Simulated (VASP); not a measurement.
# LaB2Rh3 (P6/mmm) in VASP: notebook

The runs below take LaB2Rh3 through single point, with r2SCAN.

Program: VASP 6.6.1. These are calculated values, not measurements. Logs are shortened: lines on timing, memory, paths and dates and some standing lists are left out, and cuts for length are marked.

**1. The cell of the first run**

Symmetry: P6/mmm, No. 191, hexagonal system. Conventional cell: a = 5.483 Å, b = 5.483 Å, c = 3.141 Å, α = 90.00°, β = 90.00°, γ = 120.00°. La (site symmetry 6/mmm) has 2 La at 3.14 Å and 12 Rh at 3.16 Å and 6 B at 3.17 Å within 4.1 Å. B (site symmetry -6m2) has 6 Rh at 2.23 Å within 2.9 Å. Within 2.9 Å of Rh (site symmetry mmm) lie 4 B at 2.23 Å and 4 Rh at 2.74 Å.

**2. Single point, r2SCAN**

The input, POSCAR:

```
LaB2Rh3
1.0
    5.4830000000      0.0000000000      0.0000000000
   -2.7415000000      4.7484172890      0.0000000000
    0.0000000000      0.0000000000      3.1410000000
La B Rh
1 2 3
Direct
    0.0000000000      0.0000000000      0.0000000000
    0.3333333333      0.6666666667      0.0000000000
    0.6666666667      0.3333333333      0.0000000000
    0.5000000000      0.0000000000      0.5000000000
    0.5000000000      0.5000000000      0.5000000000
    0.0000000000      0.5000000000      0.5000000000
```

The input, INCAR.step1:

```
SYSTEM = LaB2Rh3
ALGO = Normal
EDIFF = 1E-4
ENCUT = 520
GGA = PE
ISMEAR = 0
LASPH = .TRUE.
LCHARG = .FALSE.
LREAL = .FALSE.
LWAVE = .TRUE.
NBANDS = 40
NELM = 100
PREC = Accurate
SIGMA = 0.1
```

The input, INCAR.step2:

```
SYSTEM = LaB2Rh3
ALGO = Normal
EDIFF = 1E-6
ENCUT = 520
ISIF = 2
ISMEAR = 0
ISTART = 1
LASPH = .TRUE.
LCHARG = .FALSE.
LMIXTAU = .TRUE.
LREAL = .FALSE.
LWAVE = .FALSE.
METAGGA = R2SCAN
NBANDS = 40
NELM = 100
PREC = Accurate
SIGMA = 0.1
```

The input, KPOINTS:

```
k-points
0
G
  6 6 6
  0 0 0
```

Potentials or basis: VASP PAW PBE potentials, release 64 (La, B, Rh_pv).

The run is started by

```sh
> cat potpaw_PBE.64/La/POTCAR potpaw_PBE.64/B/POTCAR potpaw_PBE.64/Rh_pv/POTCAR > POTCAR
> cp INCAR.step1 INCAR
> mpirun -np 1 vasp_std > vasp.out
> cp INCAR.step2 INCAR
> mpirun -np 1 vasp_std > vasp.out
```

OUTCAR:

```text
SYSTEM = LaB2Rh3
   EDIFF = 1E-6
   ENCUT = 520
   ISIF = 2
   ISMEAR = 0
   ISTART = 1
   LASPH = .TRUE.
   LREAL = .FALSE.
   METAGGA = R2SCAN
   NELM = 100
   PREC = Accurate

 ion  position               nearest neighbor table
   1  0.000  0.000  0.000-   4 3.16   4 3.16   4 3.16   4 3.16   5 3.16   6 3.16   6 3.16   6 3.16
                             6 3.16   5 3.16   5 3.16   5 3.16
   2  0.333  0.667  0.000-   6 2.23   6 2.23   4 2.23   4 2.23   5 2.23   5 2.23
   3  0.667  0.333  0.000-   6 2.23   6 2.23   4 2.23   4 2.23   5 2.23   5 2.23
   4  0.500  0.000  0.500-   2 2.23   3 2.23   2 2.23   3 2.23   5 2.74   6 2.74   5 2.74   6 2.74
                             1 3.16   1 3.16   1 3.16   1 3.16
   5  0.500  0.500  0.500-   2 2.23   3 2.23   2 2.23   3 2.23   6 2.74   6 2.74   4 2.74   4 2.74
                             1 3.16   1 3.16   1 3.16   1 3.16
   6  0.000  0.500  0.500-   2 2.23   3 2.23   2 2.23   3 2.23   5 2.74   5 2.74   4 2.74   4 2.74
                             1 3.16   1 3.16   1 3.16   1 3.16

  LATTYP: Found a hexagonal cell.
 ALAT       =     5.4830000000
 C/A-ratio  =     0.5728615721

  Lattice vectors:

 A1 = (   5.4830000000,   0.0000000000,   0.0000000000)
 A2 = (  -2.7415000000,   4.7484172890,   0.0000000000)
 A3 = (   0.0000000000,   0.0000000000,   3.1410000000)

Analysis of symmetry for initial positions (statically):
=====================================================================
 Subroutine PRICEL returns:
 Original cell was already a primitive cell.

 Routine SETGRP: Setting up the symmetry group for a
 hexagonal supercell.

 Subroutine GETGRP returns: Found 24 space group operations
 (whereof 24 operations were pure point group operations)
 out of a pool of 24 trial point group operations.

The static configuration has the point symmetry D_6h.

Analysis of symmetry for dynamics (positions and initial velocities):
=====================================================================
 Subroutine PRICEL returns:
 Original cell was already a primitive cell.

 Routine SETGRP: Setting up the symmetry group for a
 hexagonal supercell.

 Subroutine GETGRP returns: Found 24 space group operations
 (whereof 24 operations were pure point group operations)
 out of a pool of 24 trial point group operations.

The dynamic configuration has the point symmetry D_6h.

 Subroutine INISYM returns: Found 24 space group operations
 (whereof 24 operations are pure point group operations),
 and found     1 'primitive' translations

----------------------------------------------------------------------------------------

                                     Primitive cell

[... 106 lines left out ...]
   POTIM  = 0.5000    time-step for ionic-motion
   TEBEG  =    0.0;   TEEND  =   0.0 temperature during run
   PSTRESS=    0.0 pullay stress
   NELECT =      62.0000    total number of electrons
   NUPDOWN=      -1.0000    fix difference up-down
   EMIN   =  10.00;   EMAX   =-10.00  energy-range for DOS
   EFERMI =   0.00;   METHOD = LEGACY
   ISMEAR =     0;   SIGMA  =   0.10  broadening in eV -4-tet -1-fermi 0-gaus
   EFERMI_NEDOS =   21; number of points for ismear=-14 and -15
   IALGO  =     38    algorithm
   IMIX   =      4    mixing-type and parameters
     AMIX     =   0.40;   BMIX     =  1.00
     AMIX_MAG =   1.60;   BMIX_MAG =  1.00
  volume/ion in A,a.u.               =      13.63        91.98
  Fermi-wavevector in a.u.,A,eV,Ry     =   1.492773  2.820932 30.318822  2.228371
  Thomas-Fermi vector in A             =   2.605258
   LORBIT       =      0    0 simple, 1 ext, 2 COOP (PROOUT), +10 PAW based schemes
   METAGGA = R2SCAN    functional components
   LHFCALC =     F    Hartree Fock is set to
   AEXX    =    0.0000 exact exchange contribution
   IVDW    =     0    specifies the selected vdW correction
   LEPSILON=     F    determine dielectric tensor
   LRPA    =     F    only Hartree local field effects (RPA)
 non-spin polarized calculation
 Gauss-broadening in eV      SIGMA  =   0.10
  energy-cutoff  :      520.00
  volume of cell :       81.78
 maximum number of plane-waves:      2220
 NGX is ok and might be reduce to    42
   NGX = 21   NGY = 21   NGZ = 11

 number of electron      61.9999981 magnetization

 Free energy of the ion-electron system (eV)
  ---------------------------------------------------
  ext. energy  EPLUGINS =         0.00000000
  ---------------------------------------------------
  free energy    TOTEN  =      -121.24152476 eV

  energy without entropy =     -121.23025512  energy(sigma->0) =     -121.23588994

 E-fermi :  10.8438     XC(G=0): -13.7072

 val. band max:       10.8157004603   @ k =   0.3333   0.1667   0.5000
 cond. band min:      10.8594766686   @ k =   0.3333   0.3333   0.3333
 fundamental gap:      0.0437762083
 Fermi energy:        10.8437938022

 k-point     1 :       0.0000    0.0000    0.0000
  band No.  band energies     occupation
      1     -37.5650      2.00000
      2     -37.2027      2.00000
      3     -37.2027      2.00000
      4     -37.0855      2.00000
      5     -37.0258      2.00000
      6     -37.0258      2.00000
[... 1021 lines left out ...]
     39      14.3278      0.00000
     40      14.3867      0.00000

 [... further k-points ...]

------------------------ aborting loop because EDIFF is reached ----------------------------------------

  FORCE on cell =-STRESS in cart. coord.  units (eV):
  Direction    XX          YY          ZZ          XY          YZ          ZX
  --------------------------------------------------------------------------------------
  -------------------------------------------------------------------------------------
  Total        0.0020441      0.0020441      0.5730228      0.0000000     -0.0000000      0.0000000
  in kB        0.0400483      0.0400483     11.2265780      0.0000000     -0.0000000      0.0000000
  external PRESSURE =       3.7688915 kB  Pullay stress =       0.0000000 kB

 VOLUME and BASIS-vectors are now :
 -----------------------------------------------------------------------------
  energy-cutoff  :      520.00
  volume of cell :       81.78
      direct lattice vectors                 reciprocal lattice vectors
     5.483000000  0.000000000  0.000000000     0.182381908  0.105298244  0.000000000
    -2.741500000  4.748417289  0.000000000     0.000000000  0.210596487  0.000000000
     0.000000000  0.000000000  3.141000000     0.000000000  0.000000000  0.318369946

 POSITION                                       TOTAL-FORCE (eV/Angst)
 -----------------------------------------------------------------------------------
      0.00000      0.00000      0.00000         0.000000      0.000000      0.000000
     -0.00000      3.16561      0.00000         0.000000      0.000000     -0.000000
      2.74150      1.58281      0.00000        -0.000000      0.000000      0.000000
      2.74150      0.00000      1.57050         0.000000      0.000000      0.000000
      1.37075      2.37421      1.57050         0.000000      0.000000      0.000000
     -1.37075      2.37421      1.57050         0.000000      0.000000      0.000000
 -----------------------------------------------------------------------------------
    total drift:                                0.000000      0.000000     -0.000000

  FREE ENERGIE OF THE ION-ELECTRON SYSTEM (eV)
  ---------------------------------------------------
  free  energy   TOTEN  =      -121.2415247625 eV

  energy  without entropy=     -121.2302551150  energy(sigma->0) =     -121.23588994
```

Run time: 3.3 min. Hardware: 1 thread of Intel Xeon 6975P-C (Granite Rapids), shared host; peak memory 0.27 GiB.

What came out:

```yaml
Free_energy: -121.2415 eV
Pressure: 0.4 GPa
Band_gap_on_the_k_mesh: zero (bands 31 and 32 overlap by 1.06 eV)
```

Levels at points of the mesh, in eV from the Fermi level:
```
           k point  band 27  band 28  band 29  band 30  band 31  band 32  band 33  band 34  band 35  band 36
(0.00, 0.00, 0.00)    -1.16    -1.16    -0.98     0.07     0.07     0.62     0.87     1.39     2.30     2.30
(0.50, 0.00, 0.00)    -2.04    -1.98    -1.92    -1.45    -1.09     0.28     1.66     2.05     2.47     2.63
(0.00, 0.00, 0.50)    -1.91    -1.51    -1.51    -1.03    -1.03    -0.35    -0.15    -0.15     0.66     2.97
(0.50, 0.00, 0.50)    -2.09    -1.40    -1.01    -0.47    -0.15    -0.05    -0.04     1.58     2.28     2.93
```

Caveat: the PAW data sets were made with another functional, which shifts forces and pressure a little; spin-orbit coupling is left out, which moves the levels of the heavy elements.

**3. Single point, r2SCAN**

Changes to POSCAR since step 2:

```diff
@@ -2,5 +2,5 @@
 1.0
-    5.4830000000      0.0000000000      0.0000000000
-   -2.7415000000      4.7484172890      0.0000000000
-    0.0000000000      0.0000000000      3.1410000000
+    5.4862482133      0.0000000000      0.0000000000
+   -2.7431241067      4.7512303242      0.0000000000
+    0.0000000000      0.0000000000      3.1392043520
 La B Rh
```

The input, INCAR.step1:

```
ALGO = Normal
EDIFF = 1E-4
ENCUT = 520
GGA = PE
ISMEAR = 0
LASPH = True
LCHARG = False
LREAL = False
LWAVE = True
NBANDS = 40
NELM = 100
PREC = Accurate
SIGMA = 0.1
```

The input, INCAR.step2:

```
ALGO = Normal
EDIFF = 1E-7
ENCUT = 520
ISIF = 2
ISMEAR = 0
ISTART = 1
LASPH = True
LCHARG = True
LELF = True
LMIXTAU = True
LREAL = False
LVHAR = True
LWAVE = False
METAGGA = R2SCAN
NBANDS = 40
NELM = 100
PREC = Accurate
SIGMA = 0.1
```

The input, KPOINTS:

```
k-points
0
Gamma
  9 9 12
```

Potentials or basis: VASP PAW PBE potentials, release 64 (La, B, Rh_pv).

The run is started by

```sh
> cat potpaw_PBE.64/La/POTCAR potpaw_PBE.64/B/POTCAR potpaw_PBE.64/Rh_pv/POTCAR > POTCAR
> cp INCAR.step1 INCAR
> mpirun -np 1 vasp_std > vasp.out
> cp INCAR.step2 INCAR
> mpirun -np 1 vasp_std > vasp.out
```

Run time: 11 min. Hardware: 1 thread of Intel Xeon 6975P-C (Granite Rapids), shared host; peak memory 0.4 GiB.

The run converged. Its results:

```yaml
Free_energy: -121.2190 eV
Pressure: 0.3 GPa
Band_gap_on_the_k_mesh: zero (bands 31 and 32 overlap by 1.08 eV)
```

Levels at points of the mesh, in eV from the Fermi level:
```
           k point  band 29  band 30  band 31  band 32  band 33  band 34
(0.00, 0.00, 0.00)    -1.12    -0.05    -0.05     0.49     0.78     1.30
(0.00, 0.00, 0.50)    -1.62    -1.12    -1.12    -0.47    -0.30    -0.30
```

Caveat: the PAW data sets were made with another functional, which shifts forces and pressure a little; spin-orbit coupling is left out, which moves the levels of the heavy elements.

The gap in the log of VASP goes by the Fermi energy; the results here count the filled bands.